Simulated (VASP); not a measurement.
# BaFeO3 (Pm-3m) in VASP: single point with r2SCAN

Aim: the single point of BaFeO3 with r2SCAN.

Program: VASP 6.6.1. These are calculated values, not measurements. Logs are shortened: lines on timing, memory, paths and dates and some standing lists are left out, and cuts for length are marked.

### 1 The cell of the first run

The structure is cubic, space group Pm-3m (No. 221). Conventional cell: a = 4.042 Å, b = 4.042 Å, c = 4.042 Å, α = 90.00°, β = 90.00°, γ = 90.00°. Within 2.7 Å of Fe (site symmetry m-3m) lie 6 O at 2.02 Å. O (site symmetry 4/mmm) has 2 Fe at 2.02 Å within 2.7 Å. Ba (site symmetry m-3m) has 12 O at 2.86 Å and 8 Fe at 3.50 Å within 3.8 Å.

### 2 Single point, r2SCAN

Contents of POSCAR:

```
BaFeO3
1.0
    4.0424420000      0.0000000000      0.0000000000
    0.0000000000      4.0424420000      0.0000000000
    0.0000000000      0.0000000000      4.0424420000
Fe O Ba
1 3 1
Direct
    0.5000000000      0.5000000000      0.5000000000
    0.5000000000      0.5000000000      0.0000000000
    0.0000000000      0.5000000000      0.5000000000
    0.5000000000      0.0000000000      0.5000000000
    0.0000000000      0.0000000000      0.0000000000
```

Contents of INCAR.step1:

```
SYSTEM = BaFeO3
PREC = Accurate
ENCUT = 660
ISMEAR = -1
SIGMA = 0.1
LREAL = .FALSE.
LASPH = .TRUE.
NELM = 120
NBANDS = 26
GGA = PE
ALGO = Normal
EDIFF = 1E-5
LWAVE = .TRUE.
LCHARG = .FALSE.
GGA_COMPAT = .FALSE.
```

Contents of INCAR.step2:

```
SYSTEM = BaFeO3
PREC = Accurate
ENCUT = 660
EDIFF = 1E-6
ISMEAR = -1
SIGMA = 0.1
LREAL = .FALSE.
LASPH = .TRUE.
NELM = 120
ALGO = Normal
ISIF = 2
LWAVE = .FALSE.
LCHARG = .TRUE.
METAGGA = R2SCAN
LMIXTAU = .TRUE.
LELF = .TRUE.
LVHAR = .TRUE.
NBANDS = 26
ISTART = 1
GGA_COMPAT = .FALSE.
```

Contents of KPOINTS:

```
Automatic mesh
0
G
  8 8 8
  0 0 0
```

Potentials or basis: VASP PAW PBE potentials, release 64 (Fe, O, Ba_sv).

The run is started by

```sh
cat potpaw_PBE.64/Fe/POTCAR potpaw_PBE.64/O/POTCAR potpaw_PBE.64/Ba_sv/POTCAR > POTCAR
cp INCAR.step1 INCAR
mpirun -np 1 vasp_std > vasp.out
cp INCAR.step2 INCAR
mpirun -np 1 vasp_std > vasp.out
```

OUTCAR:

```text
SYSTEM = BaFeO3
   PREC = Accurate
   ENCUT = 660
   EDIFF = 1E-6
   ISMEAR = -1
   LREAL = .FALSE.
   LASPH = .TRUE.
   NELM = 120
   ISIF = 2
   METAGGA = R2SCAN
   ISTART = 1

 ion  position               nearest neighbor table
   1  0.500  0.500  0.500-   2 2.02   3 2.02   4 2.02   2 2.02   4 2.02   3 2.02   5 3.50   5 3.50
                             5 3.50   5 3.50   5 3.50   5 3.50   5 3.50   5 3.50
   2  0.500  0.500  0.000-   1 2.02   1 2.02   5 2.86   5 2.86   5 2.86   5 2.86
   3  0.000  0.500  0.500-   1 2.02   1 2.02   5 2.86   5 2.86   5 2.86   5 2.86
   4  0.500  0.000  0.500-   1 2.02   1 2.02   5 2.86   5 2.86   5 2.86   5 2.86
   5  0.000  0.000  0.000-   2 2.86   3 2.86   4 2.86   3 2.86   4 2.86   2 2.86   3 2.86   3 2.86
                             2 2.86   4 2.86   4 2.86   2 2.86   1 3.50   1 3.50   1 3.50   1 3.50

  LATTYP: Found a simple cubic cell.
 ALAT       =     4.0424420000

  Lattice vectors:

 A1 = (   4.0424420000,   0.0000000000,   0.0000000000)
 A2 = (   0.0000000000,   4.0424420000,   0.0000000000)
 A3 = (   0.0000000000,   0.0000000000,   4.0424420000)

Analysis of symmetry for initial positions (statically):
=====================================================================
 Subroutine PRICEL returns:
 Original cell was already a primitive cell.

 Routine SETGRP: Setting up the symmetry group for a
 simple cubic supercell.

 Subroutine GETGRP returns: Found 48 space group operations
 (whereof 48 operations were pure point group operations)
 out of a pool of 48 trial point group operations.

The static configuration has the point symmetry O_h .

Analysis of symmetry for dynamics (positions and initial velocities):
=====================================================================
 Subroutine PRICEL returns:
 Original cell was already a primitive cell.

 Routine SETGRP: Setting up the symmetry group for a
 simple cubic supercell.

 Subroutine GETGRP returns: Found 48 space group operations
 (whereof 48 operations were pure point group operations)
 out of a pool of 48 trial point group operations.

The dynamic configuration has the point symmetry O_h .

 Subroutine INISYM returns: Found 48 space group operations
 (whereof 48 operations are pure point group operations),
 and found     1 'primitive' translations

----------------------------------------------------------------------------------------

                                     Primitive cell

  volume of cell :      66.0589

  direct lattice vectors                    reciprocal lattice vectors
     4.042442000  0.000000000  0.000000000     0.247375225  0.000000000  0.000000000
     0.000000000  4.042442000  0.000000000     0.000000000  0.247375225  0.000000000
     0.000000000  0.000000000  4.042442000     0.000000000  0.000000000  0.247375225

  length of vectors
     4.042442000  4.042442000  4.042442000     0.247375225  0.247375225  0.247375225

  position of ions in fractional coordinates (direct lattice)
     0.500000000  0.500000000  0.500000000
     0.500000000  0.500000000  0.000000000
     0.000000000  0.500000000  0.500000000
     0.500000000  0.000000000  0.500000000
     0.000000000  0.000000000  0.000000000

  ion indices of the primitive-cell ions
   primitive index   ion index
                 1           1
                 2           2
                 3           3
                 4           4
                 5           5

----------------------------------------------------------------------------------------

 KPOINTS: Automatic mesh

Automatic generation of k-mesh.
 Grid dimensions read from file:
 generate k-points for:    8    8    8

 Generating k-lattice:

  Cartesian coordinates                     Fractional coordinates (reciprocal lattice)
     0.030921903  0.000000000  0.000000000     0.125000000  0.000000000  0.000000000
     0.000000000  0.030921903  0.000000000     0.000000000  0.125000000  0.000000000
     0.000000000  0.000000000  0.030921903     0.000000000  0.000000000  0.125000000

  Length of vectors
     0.030921903  0.030921903  0.030921903

  Shift w.r.t. Gamma in fractional coordinates (k-lattice)
     0.000000000  0.000000000  0.000000000

 Subroutine IBZKPT returns following result:
 ===========================================

 Found     35 irreducible k-points:

 Following reciprocal coordinates:
            Coordinates               Weight
  0.000000  0.000000  0.000000      1.000000
  0.125000  0.000000  0.000000      6.000000
  0.250000  0.000000  0.000000      6.000000
  0.375000  0.000000  0.000000      6.000000
  0.500000  0.000000  0.000000      3.000000
  0.125000  0.125000  0.000000     12.000000
[... 16 lines left out ...]
  0.375000  0.375000  0.125000     24.000000
  0.500000  0.375000  0.125000     24.000000
 [... further k-points ...]
   k-points           NKPTS =     35   k-points in BZ     NKDIM =     35   number of bands    NBANDS=     26
   number of dos      NEDOS =    301   number of ions     NIONS =      5
   total plane-waves  NPLWV =  46656
   dimension x,y,z NGX =    36 NGY =   36 NGZ =   36
   dimension x,y,z NGXF=    72 NGYF=   72 NGZF=   72
   ions per type =               1   3   1
   NGX,Y,Z   is equivalent  to a cutoff of  14.81, 14.81, 14.81 a.u.
   NGXF,Y,Z  is equivalent  to a cutoff of  29.61, 29.61, 29.61 a.u.
 SYSTEM =  BaFeO3
   PREC   = accura    normal or accurate (medium, high low for compatibility)
   ISTART =      1    job   : 0-new  1-cont  2-samecut
   ICHARG =      0    charge: 1-file 2-atom 10-const
   ISPIN  =      1    spin polarized calculation?
   LNONCOLLINEAR =      F non collinear calculations
   LSORBIT =      F    spin-orbit coupling
   LASPH  =      T    aspherical Exc in radial PAW
   ENCUT  =  660.0 eV  48.51 Ry    6.96 a.u.   8.47  8.47  8.47*2*pi/ulx,y,z
   NELM   =    120;   NELMIN=  2; NELMDL=  0     # of ELM steps
   EDIFF  = 0.1E-05   stopping-criterion for ELM
   LREAL  =      F    real-space projection
   EDIFFG = 0.1E-04   stopping-criterion for IOM
   NSW    =      0    number of steps for IOM
   IBRION =     -1    ionic relax: 0-MD 1-quasi-New 2-CG
   NFREE  =      0    steps in history (QN), initial steepest desc. (CG)
   ISIF   =      2    stress and relaxation
   ISYM   =      2    0-nonsym 1-usesym 2-fastsym
   POTIM  = 0.5000    time-step for ionic-motion
   TEBEG  =    0.0;   TEEND  =   0.0 temperature during run
   PSTRESS=    0.0 pullay stress
   NELECT =      36.0000    total number of electrons
   NUPDOWN=      -1.0000    fix difference up-down
   EMIN   =  10.00;   EMAX   =-10.00  energy-range for DOS
   EFERMI =   0.00;   METHOD = LEGACY
   ISMEAR =    -1;   SIGMA  =   0.10  broadening in eV -4-tet -1-fermi 0-gaus
   EFERMI_NEDOS =   21; number of points for ismear=-14 and -15
   IALGO  =     38    algorithm
   IMIX   =      4    mixing-type and parameters
     AMIX     =   0.40;   BMIX     =  1.00
     AMIX_MAG =   1.60;   BMIX_MAG =  1.00
  volume/ion in A,a.u.               =      13.21        89.16
  Fermi-wavevector in a.u.,A,eV,Ry     =   1.337207  2.526954 24.328872  1.788122
  Thomas-Fermi vector in A             =   2.465773
   LORBIT       =      0    0 simple, 1 ext, 2 COOP (PROOUT), +10 PAW based schemes
   METAGGA = R2SCAN    functional components
   LHFCALC =     F    Hartree Fock is set to
   AEXX    =    0.0000 exact exchange contribution
   IVDW    =     0    specifies the selected vdW correction
   LEPSILON=     F    determine dielectric tensor
   LRPA    =     F    only Hartree local field effects (RPA)
 non-spin polarized calculation
  energy-cutoff  :      660.00
  volume of cell :       66.06
 maximum number of plane-waves:      2564
 NGX is ok and might be reduce to    36
   NGX = 17   NGY = 17   NGZ = 17

 number of electron      35.9999996 magnetization

 Free energy of the ion-electron system (eV)
  ---------------------------------------------------
  ext. energy  EPLUGINS =         0.00000000
  ---------------------------------------------------
  free energy    TOTEN  =       -67.40635849 eV

  energy without entropy =      -67.15409427  energy(sigma->0) =      -67.28022638

 E-fermi :   2.2121     XC(G=0): -11.6180

 val. band max:        2.2104326830   @ k =   0.5000   0.2500   0.2500
 cond. band min:       2.2223200446   @ k =   0.5000   0.2500   0.0000
 fundamental gap:      0.0118873616
 Fermi energy:         2.2121290836

 k-point     1 :       0.0000    0.0000    0.0000
  band No.  band energies     occupation
      1     -23.5747      2.00000
      2     -16.1862      2.00000
      3     -15.2429      2.00000
      4     -15.2429      2.00000
      5      -8.3023      2.00000
      6      -8.3023      2.00000
[... 18 lines left out ...]
     25      10.7122      0.00000
     26      10.7122      0.00000

 k-point     2 :       0.1250    0.0000    0.0000
  band No.  band energies     occupation
      1     -23.5596      2.00000
      2     -16.1856      2.00000
      3     -15.2754      2.00000
      4     -15.2387      2.00000
      5      -8.2773      2.00000
      6      -8.2773      2.00000
[... 18 lines left out ...]
     25      10.7394      0.00000
     26      10.9252      0.00000

 k-point     3 :       0.2500    0.0000    0.0000
  band No.  band energies     occupation
      1     -23.5227      2.00000
      2     -16.1989      2.00000
      3     -15.3354      2.00000
      4     -15.2284      2.00000
      5      -8.2154      2.00000
      6      -8.2154      2.00000
[... 18 lines left out ...]
     25      10.8078      0.00000
     26      11.4398      0.00000

 k-point     4 :       0.3750    0.0000    0.0000
  band No.  band energies     occupation
      1     -23.4849      2.00000
      2     -16.2351      2.00000
      3     -15.3677      2.00000
      4     -15.2181      2.00000
      5      -8.1511      2.00000
      6      -8.1511      2.00000
[... 18 lines left out ...]
     25      11.9584      0.00000
     26      12.0342      0.00000

 k-point     5 :       0.5000    0.0000    0.0000
  band No.  band energies     occupation
      1     -23.4690      2.00000
      2     -16.2569      2.00000
      3     -15.3729      2.00000
      4     -15.2138      2.00000
      5      -8.1237      2.00000
      6      -8.1237      2.00000
[... 18 lines left out ...]
     25      12.1751      0.00000
     26      12.1751      0.00000

 k-point     6 :       0.1250    0.1250    0.0000
  band No.  band energies     occupation
      1     -23.5451      2.00000
      2     -16.1783      2.00000
      3     -15.2920      2.00000
      4     -15.2511      2.00000
      5      -8.3030      2.00000
      6      -8.2524      2.00000
[... 427 lines left out ...]
 k-point    21 :       0.3750    0.2500    0.1250
  band No.  band energies     occupation
      1     -23.4339      2.00000
      2     -16.0245      2.00000
      3     -15.4497      2.00000
      4     -15.2999      2.00000
      5      -8.3572      2.00000
      6      -8.2774      2.00000
[... 18 lines left out ...]
     25      11.5602      0.00000
     26      11.7429      0.00000

 k-point    22 :       0.5000    0.2500    0.1250
  band No.  band energies     occupation
      1     -23.4206      2.00000
      2     -16.0039      2.00000
      3     -15.4693      2.00000
      4     -15.3003      2.00000
      5      -8.3589      2.00000
      6      -8.2406      2.00000
[... 18 lines left out ...]
     25      11.6786      0.00000
     26      11.9164      0.00000

 k-point    23 :       0.3750    0.3750    0.1250
  band No.  band energies     occupation
      1     -23.4057      2.00000
      2     -15.8789      2.00000
      3     -15.4996      2.00000
      4     -15.3653      2.00000
      5      -8.4090      2.00000
      6      -8.3544      2.00000
[... 18 lines left out ...]
     25      11.5556      0.00000
     26      12.1828      0.00000

 k-point    24 :       0.5000    0.3750    0.1250
  band No.  band energies     occupation
      1     -23.3939      2.00000
      2     -15.8024      2.00000
      3     -15.5202      2.00000
      4     -15.4086      2.00000
      5      -8.4216      2.00000
      6      -8.3814      2.00000
[... 18 lines left out ...]
     25      11.6074      0.00000
     26      12.6139      0.00000

 [... further k-points ...]

------------------------ aborting loop because EDIFF is reached ----------------------------------------

  FORCE on cell =-STRESS in cart. coord.  units (eV):
  Direction    XX          YY          ZZ          XY          YZ          ZX
  --------------------------------------------------------------------------------------
  -------------------------------------------------------------------------------------
  Total       -6.5759801     -6.5759801     -6.5759801     -0.0000000     -0.0000000      0.0000000
  in kB     -159.4922841   -159.4922841   -159.4922841     -0.0000000     -0.0000000      0.0000000
  external PRESSURE =    -159.4922841 kB  Pullay stress =       0.0000000 kB

 VOLUME and BASIS-vectors are now :
 -----------------------------------------------------------------------------
  energy-cutoff  :      660.00
  volume of cell :       66.06
      direct lattice vectors                 reciprocal lattice vectors
     4.042442000  0.000000000  0.000000000     0.247375225  0.000000000  0.000000000
     0.000000000  4.042442000  0.000000000     0.000000000  0.247375225  0.000000000
     0.000000000  0.000000000  4.042442000     0.000000000  0.000000000  0.247375225

 POSITION                                       TOTAL-FORCE (eV/Angst)
 -----------------------------------------------------------------------------------
      2.02122      2.02122      2.02122         0.000000      0.000000      0.000000
      2.02122      2.02122      0.00000         0.000000      0.000000      0.000000
      0.00000      2.02122      2.02122         0.000000      0.000000      0.000000
      2.02122      0.00000      2.02122         0.000000      0.000000      0.000000
      0.00000      0.00000      0.00000         0.000000      0.000000      0.000000
 -----------------------------------------------------------------------------------
    total drift:                                0.000000      0.000000      0.000000

  FREE ENERGIE OF THE ION-ELECTRON SYSTEM (eV)
  ---------------------------------------------------
  free  energy   TOTEN  =       -67.4063584873 eV

  energy  without entropy=      -67.1540942706  energy(sigma->0) =      -67.28022638
```

Run time: 7.2 min. Hardware: 1 thread of Intel Xeon 8259CL, shared host; peak memory 0.27 GiB.

What came out:

```
Free energy            : -67.4064 eV
Pressure               : -15.9 GPa
Band gap on the k mesh : zero (bands 18 and 19 overlap by 1.06 eV)
```

Caveat: the cell stands under tension; the PAW data sets were made with another functional, which shifts forces and pressure a little; spin-orbit coupling is left out, which moves the levels of the heavy elements; the run has no spin polarisation; semilocal functionals often make such compounds metallic where correlation or magnetic order opens a gap, which also shifts bond lengths.
